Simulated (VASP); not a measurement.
# Te8Mo3W (P-6m2) in VASP: notebook

Te8Mo3W is run at these levels: PBE; tasks: single point.

All numbers are computed with VASP 6.6.1; they aren't measurements. Logs are shortened: lines on timing, memory, paths and dates and some standing lists are left out, and cuts for length are marked.

### 1 The cell of the first run

Symmetry: P-6m2, No. 187, hexagonal system. The conventional cell has a = 3.557 Å, b = 3.557 Å, c = 30.633 Å, α = 90.00°, β = 90.00°, γ = 120.00°. Te (site symmetry 3m) has 3 Mo at 2.74 Å and 7 Te at 3.56 to 3.62 Å within 3.7 Å. Within 3.7 Å of Te (site symmetry 3m) lie 3 Mo at 2.74 Å and 7 Te at 3.56 to 3.62 Å. Within 3.7 Å of Te (site symmetry 3m) lie 3 W at 2.74 Å and 7 Te at 3.56 to 3.63 Å. Te (site symmetry 3m) has 3 Mo at 2.74 Å and 7 Te at 3.56 to 3.62 Å within 3.7 Å. Within 3.6 Å of Mo (site symmetry -6m2) lie 6 Te at 2.74 Å and 6 Mo at 3.56 Å. Within 3.6 Å of Mo (site symmetry 3m) lie 6 Te at 2.74 Å and 6 Mo at 3.56 Å. Within 3.6 Å of W (site symmetry -6m2) lie 6 Te at 2.74 Å and 6 W at 3.56 Å.

### 2 Single point, PBE

The input, INCAR:

```
SYSTEM = Te8Mo3W
PREC     = Accurate       ! precision mode
ENCUT    = 520            ! plane-wave cutoff, eV
EDIFF    = 1E-6           ! SCF threshold, eV
ISMEAR   = 0              ! smearing method
SIGMA    = 0.02           ! smearing width, eV
LREAL    = .False.        ! projectors in reciprocal space
LASPH    = .True.         ! aspherical terms in the spheres
NELM     = 100            ! most SCF steps
ALGO     = Normal         ! electronic algorithm
ISIF     = 2              ! what is computed and relaxed
LWAVE    = .False.        ! write WAVECAR
LCHARG   = .True.         ! write CHGCAR
GGA      = PE             ! functional
LELF     = .True.         ! ELF
LVHAR    = .True.       
NBANDS   = 64             ! bands
```

The input, KPOINTS:

```
regular mesh
0
Gamma
  12 12 1
  0 0 0
```

The input, POSCAR:

```
Te8Mo3W
1.0
    3.5574356475      0.0000000000      0.0000000000
   -1.7787178238      3.0808296431      0.0000000000
    0.0000000000      0.0000000000     30.6330522146
Te Mo W
8 3 1
Direct
    0.3333333333      0.6666666667      0.6906991192
    0.3333333333      0.6666666667      0.1912762128
    0.6666666667      0.3333333333      0.9407539893
    0.6666666667      0.3333333333      0.4409837263
    0.6666666667      0.3333333333      0.0592460107
    0.6666666667      0.3333333333      0.5590162737
    0.3333333333      0.6666666667      0.8087237872
    0.3333333333      0.6666666667      0.3093008808
    0.3333333333      0.6666666667      0.5000000000
    0.6666666667      0.3333333333      0.7497120123
    0.6666666667      0.3333333333      0.2502879877
    0.3333333333      0.6666666667      0.0000000000
```

Potentials or basis: VASP PAW PBE potentials, release 64 (Te, Mo_sv, W_sv).

Launch:

```sh
$ cat potpaw_PBE.64/Te/POTCAR potpaw_PBE.64/Mo_sv/POTCAR potpaw_PBE.64/W_sv/POTCAR > POTCAR
$ mpirun -np 1 vasp_std > vasp.out
```

OUTCAR:

```text
SYSTEM = Te8Mo3W
   PREC = Accurate
   ENCUT = 520
   EDIFF = 1E-6
   ISMEAR = 0
   LREAL = .False.
   LASPH = .True.
   NELM = 100
   ISIF = 2
   GGA = PE

 ion  position               nearest neighbor table
   1  0.333  0.667  0.691-  10 2.74  10 2.74  10 2.74   7 3.62
   2  0.333  0.667  0.191-  11 2.74  11 2.74  11 2.74   8 3.62
   3  0.667  0.333  0.941-  12 2.74  12 2.74  12 2.74   5 3.63
   4  0.667  0.333  0.441-   9 2.74   9 2.74   9 2.74   6 3.62
   5  0.667  0.333  0.059-  12 2.74  12 2.74  12 2.74   3 3.63
   6  0.667  0.333  0.559-   9 2.74   9 2.74   9 2.74   4 3.62
   7  0.333  0.667  0.809-  10 2.74  10 2.74  10 2.74   1 3.62
   8  0.333  0.667  0.309-  11 2.74  11 2.74  11 2.74   2 3.62
   9  0.333  0.667  0.500-   4 2.74   6 2.74   4 2.74   6 2.74   4 2.74   6 2.74
  10  0.667  0.333  0.750-   7 2.74   7 2.74   7 2.74   1 2.74   1 2.74   1 2.74
  11  0.667  0.333  0.250-   2 2.74   2 2.74   2 2.74   8 2.74   8 2.74   8 2.74
  12  0.333  0.667  0.000-   3 2.74   5 2.74   3 2.74   5 2.74   3 2.74   5 2.74

  LATTYP: Found a hexagonal cell.
 ALAT       =     3.5574356475
 C/A-ratio  =     8.6109926503

  Lattice vectors:

 A1 = (   3.5574356475,   0.0000000000,   0.0000000000)
 A2 = (  -1.7787178238,   3.0808296431,   0.0000000000)
 A3 = (   0.0000000000,   0.0000000000,  30.6330522146)

Analysis of symmetry for initial positions (statically):
=====================================================================
 Subroutine PRICEL returns:
 Original cell was already a primitive cell.

 Routine SETGRP: Setting up the symmetry group for a
 hexagonal supercell.

 Subroutine GETGRP returns: Found 12 space group operations
 (whereof 12 operations were pure point group operations)
 out of a pool of 24 trial point group operations.

The static configuration has the point symmetry D_3h.

Analysis of symmetry for dynamics (positions and initial velocities):
=====================================================================
 Subroutine PRICEL returns:
 Original cell was already a primitive cell.

 Routine SETGRP: Setting up the symmetry group for a
 hexagonal supercell.

 Subroutine GETGRP returns: Found 12 space group operations
 (whereof 12 operations were pure point group operations)
 out of a pool of 24 trial point group operations.

The dynamic configuration has the point symmetry D_3h.

 Subroutine INISYM returns: Found 12 space group operations
 (whereof 12 operations are pure point group operations),
 and found     1 'primitive' translations

----------------------------------------------------------------------------------------

                                     Primitive cell

  volume of cell :     335.7338

  direct lattice vectors                    reciprocal lattice vectors
     3.557435648  0.000000000  0.000000000     0.281101360  0.162293946  0.000000000
    -1.778717824  3.080829643  0.000000000     0.000000000  0.324587892  0.000000000
     0.000000000  0.000000000 30.633052215     0.000000000  0.000000000  0.032644478

  length of vectors
     3.557435648  3.557435648 30.633052215     0.324587892  0.324587892  0.032644478

  position of ions in fractional coordinates (direct lattice)
     0.333333333  0.666666667  0.690699119
     0.333333333  0.666666667  0.191276213
     0.666666667  0.333333333  0.940753989
     0.666666667  0.333333333  0.440983726
     0.666666667  0.333333333  0.059246011
     0.666666667  0.333333333  0.559016274
     0.333333333  0.666666667  0.808723787
     0.333333333  0.666666667  0.309300881
     0.333333333  0.666666667  0.500000000
     0.666666667  0.333333333  0.749712012
     0.666666667  0.333333333  0.250287988
     0.333333333  0.666666667  0.000000000

  ion indices of the primitive-cell ions
   primitive index   ion index
                 1           1
                 2           2
                 3           3
                 4           4
                 5           5
                 6           6
                 7           7
                 8           8
                 9           9
                10          10
                11          11
                12          12

----------------------------------------------------------------------------------------

 KPOINTS: regular mesh

Automatic generation of k-mesh.
 Grid dimensions read from file:
 generate k-points for:   12   12    1

 Generating k-lattice:

  Cartesian coordinates                     Fractional coordinates (reciprocal lattice)
     0.023425113  0.013524496  0.000000000     0.083333333  0.000000000  0.000000000
     0.000000000  0.027048991  0.000000000     0.000000000  0.083333333  0.000000000
     0.000000000  0.000000000  0.032644478     0.000000000  0.000000000  1.000000000

  Length of vectors
     0.027048991  0.027048991  0.032644478

  Shift w.r.t. Gamma in fractional coordinates (k-lattice)
     0.000000000  0.000000000  0.000000000

 Subroutine IBZKPT returns following result:
 ===========================================

 Found     19 irreducible k-points:

 Following reciprocal coordinates:
            Coordinates               Weight
  0.000000  0.000000  0.000000      1.000000
  0.083333  0.000000  0.000000      6.000000
  0.166667  0.000000  0.000000      6.000000
  0.250000  0.000000  0.000000      6.000000
  0.333333  0.000000  0.000000      6.000000
  0.416667  0.000000  0.000000      6.000000
[... 11 lines left out ...]
  0.333333  0.250000  0.000000     12.000000
  0.333333  0.333333  0.000000      2.000000
   k-points           NKPTS =     19   k-points in BZ     NKDIM =     19   number of bands    NBANDS=     64
   number of dos      NEDOS =    301   number of ions     NIONS =     12
   total plane-waves  NPLWV = 188160
   dimension x,y,z NGX =    28 NGY =   28 NGZ =  240
   dimension x,y,z NGXF=    56 NGYF=   56 NGZF=  480
   ions per type =               8   3   1
   NGX,Y,Z   is equivalent  to a cutoff of  13.08, 13.08, 13.02 a.u.
   NGXF,Y,Z  is equivalent  to a cutoff of  26.17, 26.17, 26.05 a.u.
 SYSTEM =  Te8Mo3W
   PREC   = accura    normal or accurate (medium, high low for compatibility)
   ISTART =      0    job   : 0-new  1-cont  2-samecut
   ICHARG =      2    charge: 1-file 2-atom 10-const
   ISPIN  =      1    spin polarized calculation?
   LNONCOLLINEAR =      F non collinear calculations
   LSORBIT =      F    spin-orbit coupling
   LASPH  =      T    aspherical Exc in radial PAW
   ENCUT  =  520.0 eV  38.22 Ry    6.18 a.u.   6.61  6.61 56.96*2*pi/ulx,y,z
   NELM   =    100;   NELMIN=  2; NELMDL= -5     # of ELM steps
   EDIFF  = 0.1E-05   stopping-criterion for ELM
   LREAL  =      F    real-space projection
   EDIFFG = 0.1E-04   stopping-criterion for IOM
   NSW    =      0    number of steps for IOM
   IBRION =     -1    ionic relax: 0-MD 1-quasi-New 2-CG
   NFREE  =      0    steps in history (QN), initial steepest desc. (CG)
   ISIF   =      2    stress and relaxation
   ISYM   =      2    0-nonsym 1-usesym 2-fastsym
   POTIM  = 0.5000    time-step for ionic-motion
   TEBEG  =    0.0;   TEEND  =   0.0 temperature during run
   PSTRESS=    0.0 pullay stress
   NELECT =     104.0000    total number of electrons
   NUPDOWN=      -1.0000    fix difference up-down
   EMIN   =  10.00;   EMAX   =-10.00  energy-range for DOS
   EFERMI =   0.00;   METHOD = LEGACY
   ISMEAR =     0;   SIGMA  =   0.02  broadening in eV -4-tet -1-fermi 0-gaus
   EFERMI_NEDOS =   21; number of points for ismear=-14 and -15
   IALGO  =     38    algorithm
   IMIX   =      4    mixing-type and parameters
     AMIX     =   0.40;   BMIX     =  1.00
     AMIX_MAG =   1.60;   BMIX_MAG =  1.00
  volume/ion in A,a.u.               =      27.98       188.80
  Fermi-wavevector in a.u.,A,eV,Ry     =   1.107697  2.093244 16.694245  1.226992
  Thomas-Fermi vector in A             =   2.244215
   LORBIT       =      0    0 simple, 1 ext, 2 COOP (PROOUT), +10 PAW based schemes
   GGA     = PE    functional components
   LHFCALC =     F    Hartree Fock is set to
   AEXX    =    0.0000 exact exchange contribution
   IVDW    =     0    specifies the selected vdW correction
   LEPSILON=     F    determine dielectric tensor
   LRPA    =     F    only Hartree local field effects (RPA)
 non-spin polarized calculation
 Gauss-broadening in eV      SIGMA  =   0.02
  energy-cutoff  :      520.00
  volume of cell :      335.73
 maximum number of plane-waves:      9143
 NGX is ok and might be reduce to    28
   NGX = 13   NGY = 13   NGZ =113

 number of electron     104.0000000 magnetization

 Free energy of the ion-electron system (eV)
  ---------------------------------------------------
  ext. energy  EPLUGINS =         0.00000000
  ---------------------------------------------------
  free energy    TOTEN  =       -73.56400744 eV

  energy without entropy =      -73.56400744  energy(sigma->0) =      -73.56400744

 E-fermi :   6.9491     XC(G=0):  -9.7528

 val. band max:        6.7241836613   @ k =   0.3333   0.3333   0.0000
 cond. band min:       7.6195031697   @ k =   0.3333   0.3333   0.0000
 fundamental gap:      0.8953195084
 Fermi energy:         6.9490677518

 k-point     1 :       0.0000    0.0000    0.0000
  band No.  band energies     occupation
      1     -67.2435      2.00000
      2     -54.1415      2.00000
      3     -54.1415      2.00000
      4     -54.1411      2.00000
      5     -31.4459      2.00000
      6     -31.4130      2.00000
[... 56 lines left out ...]
     63       9.8630      0.00000
     64       9.8819      0.00000

 k-point     2 :       0.0833    0.0000    0.0000
  band No.  band energies     occupation
      1     -67.2433      2.00000
      2     -54.1410      2.00000
      3     -54.1410      2.00000
      4     -54.1406      2.00000
      5     -31.4446      2.00000
      6     -31.4195      2.00000
[... 1195 lines left out ...]
     63       9.0223      0.00000
     64       9.4949      0.00000

------------------------ aborting loop because EDIFF is reached ----------------------------------------

  FORCE on cell =-STRESS in cart. coord.  units (eV):
  Direction    XX          YY          ZZ          XY          YZ          ZX
  --------------------------------------------------------------------------------------
  -------------------------------------------------------------------------------------
  Total       -0.0411359     -0.0411359      0.1532659      0.0000000      0.0000000      0.0000000
  in kB       -0.1963072     -0.1963072      0.7314102      0.0000000      0.0000000      0.0000000
  external PRESSURE =       0.1129319 kB  Pullay stress =       0.0000000 kB

 VOLUME and BASIS-vectors are now :
 -----------------------------------------------------------------------------
  energy-cutoff  :      520.00
  volume of cell :      335.73
      direct lattice vectors                 reciprocal lattice vectors
     3.557435648  0.000000000  0.000000000     0.281101360  0.162293946  0.000000000
    -1.778717824  3.080829643  0.000000000     0.000000000  0.324587892  0.000000000
     0.000000000  0.000000000 30.633052215     0.000000000  0.000000000  0.032644478

 POSITION                                       TOTAL-FORCE (eV/Angst)
 -----------------------------------------------------------------------------------
     -0.00000      2.05389     21.15822        -0.000000     -0.000000     -0.013360
     -0.00000      2.05389      5.85937        -0.000000     -0.000000     -0.012273
      1.77872      1.02694     28.81817        -0.000000      0.000000     -0.017054
      1.77872      1.02694     13.50868        -0.000000      0.000000     -0.011851
      1.77872      1.02694      1.81489        -0.000000      0.000000      0.017054
      1.77872      1.02694     17.12437        -0.000000      0.000000      0.011851
     -0.00000      2.05389     24.77368         0.000000      0.000000      0.012273
     -0.00000      2.05389      9.47483        -0.000000     -0.000000      0.013360
     -0.00000      2.05389     15.31653        -0.000000     -0.000000      0.000000
      1.77872      1.02694     22.96597         0.000000     -0.000000      0.000737
      1.77872      1.02694      7.66708         0.000000     -0.000000     -0.000737
     -0.00000      2.05389      0.00000         0.000000     -0.000000      0.000000
 -----------------------------------------------------------------------------------
    total drift:                               -0.000000      0.000000      0.000000

  FREE ENERGIE OF THE ION-ELECTRON SYSTEM (eV)
  ---------------------------------------------------
  free  energy   TOTEN  =       -73.5640074394 eV

  energy  without entropy=      -73.5640074394  energy(sigma->0) =      -73.56400744
```

Run time: 5.9 min. Hardware: 1 thread of Intel Xeon 6975P-C (Granite Rapids), shared host; peak memory 0.67 GiB.

What came out:

| Quantity | Value |
| --- | --- |
| Free energy | -73.5640 eV |
| Pressure | 0.0 GPa |
| Largest force | 0.017 eV/Å |
| Band gap on the k mesh | 0.90 eV |

Forces on the atoms (eV/Å):
```
Te   0.000  0.000 -0.013
Te   0.000  0.000 -0.012
Te   0.000  0.000 -0.017
Te   0.000  0.000 -0.012
Te   0.000  0.000  0.017
Te   0.000  0.000  0.012
Te   0.000  0.000  0.012
Te   0.000  0.000  0.013
Mo   0.000  0.000  0.000
Mo   0.000  0.000  0.001
Mo   0.000  0.000 -0.001
W    0.000  0.000  0.000
```

Stress tensor (GPa, compression positive):
```
-0.02  0.00  0.00
 0.00 -0.02  0.00
 0.00  0.00  0.07
```

Levels at points of the mesh, in eV from the valence-band top:
| k point | band 50 | band 51 | band 52 | band 53 | band 54 | band 55 |
| --- | --- | --- | --- | --- | --- | --- |
| (0.00, 0.00, 0.00) | -0.41 | -0.36 | -0.22 | 2.85 | 2.85 | 2.86 |
| (0.50, 0.00, 0.00) | -0.52 | -0.50 | -0.46 | 1.21 | 1.21 | 1.22 |

Caveat: spin-orbit coupling is left out, which moves the levels of the heavy elements; this functional lacks dispersion, which binds layers or chains, so the pressure and a relaxed spacing across them are unreliable.

### 3 Single point, PBE

The input, INCAR:

```
PREC     = Accurate       # precision mode
ENCUT    = 520            # plane-wave cutoff, eV
EDIFF    = 1E-7           # SCF threshold, eV
ISMEAR   = 0              # smearing method
SIGMA    = 0.02           # smearing width, eV
LREAL    = F              # projectors in reciprocal space
LASPH    = T              # aspherical terms in the spheres
NELM     = 100            # most SCF steps
ALGO     = Normal         # electronic algorithm
ISIF     = 2              # what is computed and relaxed
LWAVE    = F              # write WAVECAR
LCHARG   = T              # write CHGCAR
GGA      = PE             # functional
LELF     = T              # ELF
LVHAR    = T            
NBANDS   = 64             # bands
```

The input, KPOINTS:

```
regular mesh
0
Gamma
  12 12 1
```

POSCAR is that of step 2.

Potentials or basis: VASP PAW PBE potentials, release 64 (Te, Mo_sv, W_sv).

Launch:

```sh
$ cat potpaw_PBE.64/Te/POTCAR potpaw_PBE.64/Mo_sv/POTCAR potpaw_PBE.64/W_sv/POTCAR > POTCAR
$ mpirun -np 1 vasp_std > vasp.out
```

OUTCAR:

```text
PREC = Accurate
   ENCUT = 520
   EDIFF = 1E-7
   ISMEAR = 0
   LREAL = F
   LASPH = T
   NELM = 100
   ISIF = 2
   GGA = PE

 ion  position               nearest neighbor table
   1  0.333  0.667  0.691-  10 2.74  10 2.74  10 2.74   7 3.62
   2  0.333  0.667  0.191-  11 2.74  11 2.74  11 2.74   8 3.62
   3  0.667  0.333  0.941-  12 2.74  12 2.74  12 2.74   5 3.63
   4  0.667  0.333  0.441-   9 2.74   9 2.74   9 2.74   6 3.62
   5  0.667  0.333  0.059-  12 2.74  12 2.74  12 2.74   3 3.63
[... 1496 lines left out ...]

 VOLUME and BASIS-vectors are now :
 -----------------------------------------------------------------------------
  energy-cutoff  :      520.00
  volume of cell :      335.73
      direct lattice vectors                 reciprocal lattice vectors
     3.557435648  0.000000000  0.000000000     0.281101360  0.162293946  0.000000000
    -1.778717824  3.080829643  0.000000000     0.000000000  0.324587892  0.000000000
     0.000000000  0.000000000 30.633052215     0.000000000  0.000000000  0.032644478

 POSITION                                       TOTAL-FORCE (eV/Angst)
 -----------------------------------------------------------------------------------
     -0.00000      2.05389     21.15822         0.000000     -0.000000     -0.013246
     -0.00000      2.05389      5.85937         0.000000     -0.000000     -0.012227
      1.77872      1.02694     28.81817         0.000000      0.000000     -0.016931
      1.77872      1.02694     13.50868         0.000000      0.000000     -0.011677
      1.77872      1.02694      1.81489         0.000000      0.000000      0.016931
      1.77872      1.02694     17.12437         0.000000      0.000000      0.011677
     -0.00000      2.05389     24.77368         0.000000      0.000000      0.012227
     -0.00000      2.05389      9.47483         0.000000     -0.000000      0.013246
     -0.00000      2.05389     15.31653        -0.000000      0.000000     -0.000000
      1.77872      1.02694     22.96597        -0.000000      0.000000      0.000720
      1.77872      1.02694      7.66708        -0.000000      0.000000     -0.000720
     -0.00000      2.05389      0.00000         0.000000     -0.000000     -0.000000
 -----------------------------------------------------------------------------------
    total drift:                               -0.000000      0.000000      0.000000

  FREE ENERGIE OF THE ION-ELECTRON SYSTEM (eV)
  ---------------------------------------------------
  free  energy   TOTEN  =       -73.5640077171 eV

  energy  without entropy=      -73.5640077171  energy(sigma->0) =      -73.56400772
```

Run time: 7.7 min. Hardware: 1 thread of Intel Xeon 6975P-C (Granite Rapids), shared host; peak memory 0.65 GiB.

What came out:

```yaml
Free_energy: -73.5640 eV
Pressure: 0.0 GPa
Largest_force: 0.017 eV/Å
Band_gap_on_the_k_mesh: 0.90 eV
```

Forces on the atoms (eV/Å):
```
Te   0.000  0.000 -0.013
Te   0.000  0.000 -0.012
Te   0.000  0.000 -0.017
Te   0.000  0.000 -0.012
Te   0.000  0.000  0.017
Te   0.000  0.000  0.012
Te   0.000  0.000  0.012
Te   0.000  0.000  0.013
Mo   0.000  0.000  0.000
Mo   0.000  0.000  0.001
Mo   0.000  0.000 -0.001
W    0.000  0.000  0.000
```

Caveat: spin-orbit coupling is left out, which moves the levels of the heavy elements; this functional lacks dispersion, which binds layers or chains, so the pressure and a relaxed spacing across them are unreliable. A k mesh can miss the band edges.
